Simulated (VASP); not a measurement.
# LiCuOF (P4/mmm) in VASP: notebook

The runs below take LiCuOF through single point, with r2SCAN.

Program: VASP 6.6.1. These are calculated values, not measurements. Logs are shortened: lines on timing, memory, paths and dates and some standing lists are left out, and cuts for length are marked.

### 1 The cell of the first run

Symmetry: P4/mmm, No. 123, tetragonal system. The conventional cell has a = 2.841 Å, b = 2.841 Å, c = 4.988 Å, α = 90.00°, β = 90.00°, γ = 90.00°. Within 2.7 Å of Li (site symmetry 4/mmm) lie 4 F at 2.01 Å and 2 O at 2.49 Å. Within 2.7 Å of Cu (site symmetry 4/mmm) lie 4 O at 2.01 Å and 2 F at 2.49 Å. Within 2.7 Å of O (site symmetry 4/mmm) lie 4 Cu at 2.01 Å and 2 Li at 2.49 Å. Within 2.7 Å of F (site symmetry 4/mmm) lie 4 Li at 2.01 Å and 2 Cu at 2.49 Å.

### 2 Single point, r2SCAN

File POSCAR:

```
LiCuOF
1.0
    2.8410729667      0.0000000000      0.0000000000
    0.0000000000      2.8410729667      0.0000000000
    0.0000000000      0.0000000000      4.9883930000
Li Cu O F
1 1 1 1
Direct
    0.5000000000      0.5000000000      0.5000000000
    0.0000000000      0.0000000000      0.0000000000
    0.5000000000      0.5000000000      0.0000000000
    0.0000000000      0.0000000000      0.5000000000
```

File INCAR.step1:

```
PREC = Accurate
ENCUT = 520
ISMEAR = 1
SIGMA = 0.02
LREAL = F
LASPH = T
NELM = 60
NBANDS = 22
GGA = PE
ALGO = Normal
EDIFF = 1E-4
LWAVE = T
LCHARG = F
```

File INCAR.step2:

```
PREC = Accurate
ENCUT = 520
EDIFF = 1E-6
ISMEAR = 1
SIGMA = 0.02
LREAL = F
LASPH = T
NELM = 60
ALGO = Normal
ISIF = 2
LWAVE = F
LCHARG = F
METAGGA = R2SCAN
LMIXTAU = T
NBANDS = 22
ISTART = 1
```

File KPOINTS:

```
regular mesh
0
Gamma
  12 12 7
```

Potentials or basis: VASP PAW PBE potentials, release 64 (Li_sv, Cu, O, F).

On the command line:

```bash
$ cat potpaw_PBE.64/Li_sv/POTCAR potpaw_PBE.64/Cu/POTCAR potpaw_PBE.64/O/POTCAR potpaw_PBE.64/F/POTCAR > POTCAR
$ cp INCAR.step1 INCAR
$ mpirun -np 1 vasp_std > vasp.out
$ cp INCAR.step2 INCAR
$ mpirun -np 1 vasp_std > vasp.out
```

OUTCAR:

```text
PREC = Accurate
   ENCUT = 520
   EDIFF = 1E-6
   ISMEAR = 1
   LREAL = F
   LASPH = T
   NELM = 60
   ISIF = 2
   METAGGA = R2SCAN
   ISTART = 1

 ion  position               nearest neighbor table
   1  0.500  0.500  0.500-   4 2.01   4 2.01   4 2.01   4 2.01
   2  0.000  0.000  0.000-   3 2.01   3 2.01   3 2.01   3 2.01
   3  0.500  0.500  0.000-   2 2.01   2 2.01   2 2.01   2 2.01
   4  0.000  0.000  0.500-   1 2.01   1 2.01   1 2.01   1 2.01

  LATTYP: Found a simple tetragonal cell.
 ALAT       =     2.8410729667
 C/A-ratio  =     1.7558130532

  Lattice vectors:

 A1 = (   2.8410729667,   0.0000000000,   0.0000000000)
 A2 = (   0.0000000000,   2.8410729667,   0.0000000000)
 A3 = (   0.0000000000,   0.0000000000,   4.9883930000)

Analysis of symmetry for initial positions (statically):
=====================================================================
 Subroutine PRICEL returns:
 Original cell was already a primitive cell.

 Routine SETGRP: Setting up the symmetry group for a
 simple tetragonal supercell.

 Subroutine GETGRP returns: Found 16 space group operations
 (whereof 16 operations were pure point group operations)
 out of a pool of 16 trial point group operations.

The static configuration has the point symmetry D_4h.

Analysis of symmetry for dynamics (positions and initial velocities):
=====================================================================
 Subroutine PRICEL returns:
 Original cell was already a primitive cell.

 Routine SETGRP: Setting up the symmetry group for a
 simple tetragonal supercell.

 Subroutine GETGRP returns: Found 16 space group operations
 (whereof 16 operations were pure point group operations)
 out of a pool of 16 trial point group operations.

The dynamic configuration has the point symmetry D_4h.

 Subroutine INISYM returns: Found 16 space group operations
 (whereof 16 operations are pure point group operations),
 and found     1 'primitive' translations

----------------------------------------------------------------------------------------

                                     Primitive cell

  volume of cell :      40.2648

  direct lattice vectors                    reciprocal lattice vectors
     2.841072967  0.000000000  0.000000000     0.351979696  0.000000000  0.000000000
     0.000000000  2.841072967  0.000000000     0.000000000  0.351979696  0.000000000
     0.000000000  0.000000000  4.988393000     0.000000000  0.000000000  0.200465360

  length of vectors
     2.841072967  2.841072967  4.988393000     0.351979696  0.351979696  0.200465360

  position of ions in fractional coordinates (direct lattice)
     0.500000000  0.500000000  0.500000000
     0.000000000  0.000000000  0.000000000
     0.500000000  0.500000000  0.000000000
     0.000000000  0.000000000  0.500000000

  ion indices of the primitive-cell ions
   primitive index   ion index
                 1           1
                 2           2
                 3           3
                 4           4

----------------------------------------------------------------------------------------

 KPOINTS: regular mesh

Automatic generation of k-mesh.
 Grid dimensions read from file:
 generate k-points for:   12   12    7

 Generating k-lattice:

  Cartesian coordinates                     Fractional coordinates (reciprocal lattice)
     0.029331641  0.000000000  0.000000000     0.083333333  0.000000000  0.000000000
     0.000000000  0.029331641  0.000000000     0.000000000  0.083333333  0.000000000
     0.000000000  0.000000000  0.028637909     0.000000000  0.000000000  0.142857143

  Length of vectors
     0.029331641  0.029331641  0.028637909

  Shift w.r.t. Gamma in fractional coordinates (k-lattice)
     0.000000000  0.000000000  0.000000000

 Subroutine IBZKPT returns following result:
 ===========================================

 Found    112 irreducible k-points:

 Following reciprocal coordinates:
            Coordinates               Weight
  0.000000  0.000000  0.000000      1.000000
  0.083333  0.000000  0.000000      4.000000
  0.166667  0.000000  0.000000      4.000000
  0.250000  0.000000  0.000000      4.000000
  0.333333  0.000000  0.000000      4.000000
  0.416667  0.000000  0.000000      4.000000
[... 16 lines left out ...]
  0.333333  0.333333  0.000000      4.000000
  0.416667  0.333333  0.000000      8.000000
 [... further k-points ...]
   k-points           NKPTS =    112   k-points in BZ     NKDIM =    112   number of bands    NBANDS=     22
   number of dos      NEDOS =    301   number of ions     NIONS =      4
   total plane-waves  NPLWV =  23040
   dimension x,y,z NGX =    24 NGY =   24 NGZ =   40
   dimension x,y,z NGXF=    48 NGYF=   48 NGZF=   80
   ions per type =               1   1   1   1
   NGX,Y,Z   is equivalent  to a cutoff of  14.04, 14.04, 13.33 a.u.
   NGXF,Y,Z  is equivalent  to a cutoff of  28.09, 28.09, 26.66 a.u.
 SYSTEM =  unknown system
   PREC   = accura    normal or accurate (medium, high low for compatibility)
   ISTART =      1    job   : 0-new  1-cont  2-samecut
   ICHARG =      0    charge: 1-file 2-atom 10-const
   ISPIN  =      1    spin polarized calculation?
   LNONCOLLINEAR =      F non collinear calculations
   LSORBIT =      F    spin-orbit coupling
   LASPH  =      T    aspherical Exc in radial PAW
   ENCUT  =  520.0 eV  38.22 Ry    6.18 a.u.   5.28  5.28  9.28*2*pi/ulx,y,z
   NELM   =     60;   NELMIN=  2; NELMDL=  0     # of ELM steps
   EDIFF  = 0.1E-05   stopping-criterion for ELM
   LREAL  =      F    real-space projection
   EDIFFG = 0.1E-04   stopping-criterion for IOM
   NSW    =      0    number of steps for IOM
   IBRION =     -1    ionic relax: 0-MD 1-quasi-New 2-CG
   NFREE  =      0    steps in history (QN), initial steepest desc. (CG)
   ISIF   =      2    stress and relaxation
   ISYM   =      2    0-nonsym 1-usesym 2-fastsym
   POTIM  = 0.5000    time-step for ionic-motion
   TEBEG  =    0.0;   TEEND  =   0.0 temperature during run
   PSTRESS=    0.0 pullay stress
   NELECT =      27.0000    total number of electrons
   NUPDOWN=      -1.0000    fix difference up-down
   EMIN   =  10.00;   EMAX   =-10.00  energy-range for DOS
   EFERMI =   0.00;   METHOD = LEGACY
   ISMEAR =     1;   SIGMA  =   0.02  broadening in eV -4-tet -1-fermi 0-gaus
   EFERMI_NEDOS =   21; number of points for ismear=-14 and -15
   IALGO  =     38    algorithm
   IMIX   =      4    mixing-type and parameters
     AMIX     =   0.40;   BMIX     =  1.00
     AMIX_MAG =   1.60;   BMIX_MAG =  1.00
  volume/ion in A,a.u.               =      10.07        67.93
  Fermi-wavevector in a.u.,A,eV,Ry     =   1.432917  2.707820 27.936165  2.053250
  Thomas-Fermi vector in A             =   2.552492
   LORBIT       =      0    0 simple, 1 ext, 2 COOP (PROOUT), +10 PAW based schemes
   METAGGA = R2SCAN    functional components
   LHFCALC =     F    Hartree Fock is set to
   AEXX    =    0.0000 exact exchange contribution
   IVDW    =     0    specifies the selected vdW correction
   LEPSILON=     F    determine dielectric tensor
   LRPA    =     F    only Hartree local field effects (RPA)
 non-spin polarized calculation
 Methfessel and Paxton  Order N= 1 SIGMA  =   0.02
  energy-cutoff  :      520.00
  volume of cell :       40.26
 maximum number of plane-waves:      1102
 NGX is ok and might be reduce to    24
   NGX = 11   NGY = 11   NGZ = 19

 number of electron      27.0000005 magnetization

 Free energy of the ion-electron system (eV)
  ---------------------------------------------------
  ext. energy  EPLUGINS =         0.00000000
  ---------------------------------------------------
  free energy    TOTEN  =       -29.61551250 eV

  energy without entropy =      -29.61552104  energy(sigma->0) =      -29.61551535

 E-fermi :   2.6299     XC(G=0): -11.1139

 val. band max:        2.6180426517   @ k =   0.3333   0.2500   0.4286
 cond. band min:       2.6314398600   @ k =   0.4167   0.2500   0.2857
 fundamental gap:      0.0133972083
 Fermi energy:         2.6299024436

 k-point     1 :       0.0000    0.0000    0.0000
  band No.  band energies     occupation
      1     -42.9258      2.00000
      2     -21.2581      2.00000
      3     -16.9096      2.00000
      4      -2.9592      2.00000
      5      -1.0602      2.00000
      6      -1.0602      2.00000
[... 14 lines left out ...]
     21      21.2574      0.00000
     22      22.0092      0.00000

 k-point     2 :       0.0833    0.0000    0.0000
  band No.  band energies     occupation
      1     -42.9245      2.00000
      2     -21.2499      2.00000
      3     -16.8646      2.00000
      4      -2.9091      2.00000
      5      -1.2087      2.00000
      6      -1.0567      2.00000
[... 14 lines left out ...]
     21      21.2401      0.00000
     22      21.9537      0.00000

 k-point     3 :       0.1667    0.0000    0.0000
  band No.  band energies     occupation
      1     -42.9208      2.00000
      2     -21.2269      2.00000
      3     -16.7382      2.00000
      4      -2.7634      2.00000
      5      -1.7824      2.00000
      6      -1.3244      2.00000
[... 14 lines left out ...]
     21      20.9197      0.00000
     22      22.4527      0.00000

 k-point     4 :       0.2500    0.0000    0.0000
  band No.  band energies     occupation
      1     -42.9159      2.00000
      2     -21.1952      2.00000
      3     -16.5572      2.00000
      4      -2.6696      2.00000
      5      -2.5368      2.00000
      6      -1.7297      2.00000
[... 14 lines left out ...]
     21      20.5915      0.00000
     22      22.8400      0.00000

 k-point     5 :       0.3333    0.0000    0.0000
  band No.  band energies     occupation
      1     -42.9108      2.00000
      2     -21.1629      2.00000
      3     -16.3650      2.00000
      4      -3.4742      2.00000
      5      -2.2506      2.00000
      6      -2.0868      2.00000
[... 14 lines left out ...]
     21      20.2916      0.00000
     22      21.6862      0.00000

 k-point     6 :       0.4167    0.0000    0.0000
  band No.  band energies     occupation
      1     -42.9072      2.00000
      2     -21.1392      2.00000
      3     -16.2164      2.00000
      4      -4.0214      2.00000
      5      -2.3309      2.00000
      6      -2.3095      2.00000
[... 14 lines left out ...]
     21      20.1389      0.00000
     22      20.8380      0.00000

 k-point     7 :       0.5000    0.0000    0.0000
  band No.  band energies     occupation
      1     -42.9058      2.00000
      2     -21.1302      2.00000
      3     -16.1599      2.00000
      4      -4.2149      2.00000
      5      -2.4133      2.00000
      6      -2.3928      2.00000
[... 324 lines left out ...]
      6      -1.8705      2.00000
[... 14 lines left out ...]
     21      18.1069      0.00000
     22      18.5225      0.00000

 k-point    21 :       0.4167    0.2500    0.0000
  band No.  band energies     occupation
      1     -42.8993      2.00000
      2     -21.0254      2.00000
      3     -16.0952      2.00000
      4      -3.4242      2.00000
      5      -2.6986      2.00000
      6      -2.0355      2.00000
[... 14 lines left out ...]
     21      18.6663      0.00000
     22      19.2338      0.00000

 k-point    22 :       0.5000    0.2500    0.0000
  band No.  band energies     occupation
      1     -42.8981      2.00000
      2     -21.0128      2.00000
      3     -16.0594      2.00000
      4      -3.4842      2.00000
      5      -2.7773      2.00000
      6      -2.1047      2.00000
[... 14 lines left out ...]
     21      19.0950      0.00000
     22      19.6315      0.00000

 k-point    23 :       0.3333    0.3333    0.0000
  band No.  band energies     occupation
      1     -42.8984      2.00000
      2     -21.0066      2.00000
      3     -16.1006      2.00000
      4      -3.1928      2.00000
      5      -2.6416      2.00000
      6      -1.9898      2.00000
[... 14 lines left out ...]
     21      17.5540      0.00000
     22      18.6048      0.00000

 k-point    24 :       0.4167    0.3333    0.0000
  band No.  band energies     occupation
      1     -42.8954      2.00000
      2     -20.9673      2.00000
      3     -16.0331      2.00000
      4      -3.1470      2.00000
      5      -2.8047      2.00000
      6      -2.0626      2.00000
[... 14 lines left out ...]
     21      17.7600      0.00000
     22      19.1410      0.00000

 [... further k-points ...]
[... 5 lines left out ...]
  --------------------------------------------------------------------------------------
  -------------------------------------------------------------------------------------
  Total       -2.9599234     -2.9599234     -0.9161780      0.0000000      0.0000000     -0.0000000
  in kB     -117.7783929   -117.7783929    -36.4556634      0.0000000      0.0000000     -0.0000000
  external PRESSURE =     -90.6708164 kB  Pullay stress =       0.0000000 kB

 VOLUME and BASIS-vectors are now :
 -----------------------------------------------------------------------------
  energy-cutoff  :      520.00
  volume of cell :       40.26
      direct lattice vectors                 reciprocal lattice vectors
     2.841072967  0.000000000  0.000000000     0.351979696  0.000000000  0.000000000
     0.000000000  2.841072967  0.000000000     0.000000000  0.351979696  0.000000000
     0.000000000  0.000000000  4.988393000     0.000000000  0.000000000  0.200465360

 POSITION                                       TOTAL-FORCE (eV/Angst)
 -----------------------------------------------------------------------------------
      1.42054      1.42054      2.49420         0.000000      0.000000      0.000000
      0.00000      0.00000      0.00000         0.000000      0.000000      0.000000
      1.42054      1.42054      0.00000         0.000000      0.000000      0.000000
      0.00000      0.00000      2.49420         0.000000      0.000000      0.000000
 -----------------------------------------------------------------------------------
    total drift:                                0.000000     -0.000000     -0.000000

  FREE ENERGIE OF THE ION-ELECTRON SYSTEM (eV)
  ---------------------------------------------------
  free  energy   TOTEN  =       -29.6155125009 eV

  energy  without entropy=      -29.6155210365  energy(sigma->0) =      -29.61551535
```

It took 2 min on 1 thread of Intel Xeon 6975P-C (Granite Rapids), shared host; peak memory 0.24 GiB.

Results:

```yaml
Free_energy: -29.6155 eV
Band_gap_on_the_k_mesh: zero (an odd number of electrons rules out a gap without spin polarisation)
```

Levels at points of the mesh, in eV from the Fermi level:
```
           k point  band 10  band 11  band 12  band 13  band 14  band 15  band 16  band 17  band 18  band 19
(0.00, 0.00, 0.00)    -2.47    -1.96    -1.68    -1.68    -1.64     3.22     9.15    10.42    14.85    17.66
(0.50, 0.00, 0.00)    -1.78    -1.62    -1.16    -0.36     1.71     8.32     8.75     9.07    10.81    12.73
(0.50, 0.50, 0.00)    -2.13    -2.13    -1.75    -1.48    -1.19     6.80    12.26    12.26    12.45    12.45
```

Caveat: the cutoff is under 1.25 times the usual one of these potentials, so pressure, stress and relaxed cells hold a basis-set (Pulay) error; the PAW data sets were made with another functional, which shifts forces and pressure a little; an odd number of electrons without spin polarisation forces a metal; a magnetic or distorted state may lie lower; semilocal functionals often make such compounds metallic where correlation or magnetic order opens a gap, which also shifts bond lengths. With open d or f shells a metallic result of r2SCAN can be an artefact of self-interaction; +U or a hybrid may open a gap.

### 3 Single point, r2SCAN

This run uses another cell than the first one, of 10.40 Å³/atom.

POSCAR: that of step 2 with these lines changed.

```diff
@@ -2,4 +2,4 @@
 1.0
-    2.8410729667      0.0000000000      0.0000000000
-    0.0000000000      2.8410729667      0.0000000000
+    2.8876479333      0.0000000000      0.0000000000
+    0.0000000000      2.8876479333      0.0000000000
     0.0000000000      0.0000000000      4.9883930000
```

File INCAR.step1:

```
  ALGO = Normal
  EDIFF = 1E-4
  ENCUT = 520
  GGA = PE
  ISMEAR = 1
  LASPH = T
  LCHARG = F
  LREAL = F
  LWAVE = T
  NBANDS = 22
  NELM = 80
  PREC = Accurate
  SIGMA = 0.02
```

File INCAR.step2:

```
  ALGO = Normal
  EDIFF = 1E-6
  ENCUT = 520
  ISIF = 2
  ISMEAR = 1
  ISTART = 1
  LASPH = T
  LCHARG = F
  LMIXTAU = T
  LREAL = F
  LWAVE = F
  METAGGA = R2SCAN
  NBANDS = 22
  NELM = 80
  PREC = Accurate
  SIGMA = 0.02
```

File KPOINTS:

```
k-points
0
Gamma
  12 12 7
```

Potentials or basis: VASP PAW PBE potentials, release 64 (Li_sv, Cu, O, F).

On the command line:

```bash
$ cat potpaw_PBE.64/Li_sv/POTCAR potpaw_PBE.64/Cu/POTCAR potpaw_PBE.64/O/POTCAR potpaw_PBE.64/F/POTCAR > POTCAR
$ cp INCAR.step1 INCAR
$ mpirun -np 1 vasp_std > vasp.out
$ cp INCAR.step2 INCAR
$ mpirun -np 1 vasp_std > vasp.out
```

It took 2.3 min on 1 thread of Intel Xeon 6975P-C (Granite Rapids), shared host; peak memory 0.24 GiB.

The run converged. Its results:

| Quantity | Value |
| --- | --- |
| Free energy | -29.5003 eV |
| Band gap on the k mesh | zero (an odd number of electrons rules out a gap without spin polarisation) |

Levels at points of the mesh, in eV from the Fermi level:
| k point | band 10 | band 11 | band 12 | band 13 | band 14 | band 15 | band 16 | band 17 | band 18 | band 19 |
| --- | --- | --- | --- | --- | --- | --- | --- | --- | --- | --- |
| (0.00, 0.00, 0.00) | -2.27 | -1.85 | -1.58 | -1.58 | -1.52 | 3.05 | 9.15 | 10.18 | 14.60 | 17.58 |
| (0.50, 0.00, 0.00) | -1.69 | -1.53 | -1.08 | -0.34 | 1.61 | 8.13 | 8.58 | 9.14 | 10.88 | 12.43 |
| (0.50, 0.50, 0.00) | -1.99 | -1.99 | -1.68 | -1.38 | -1.18 | 6.60 | 12.00 | 12.00 | 12.41 | 12.41 |

Caveat: the cutoff is under 1.25 times the usual one of these potentials, so pressure, stress and relaxed cells hold a basis-set (Pulay) error; the PAW data sets were made with another functional, which shifts forces and pressure a little; an odd number of electrons without spin polarisation forces a metal; a magnetic or distorted state may lie lower; semilocal functionals often make such compounds metallic where correlation or magnetic order opens a gap, which also shifts bond lengths. With open d or f shells a metallic result of r2SCAN can be an artefact of self-interaction; +U or a hybrid may open a gap.

[end of part 1 of 2]
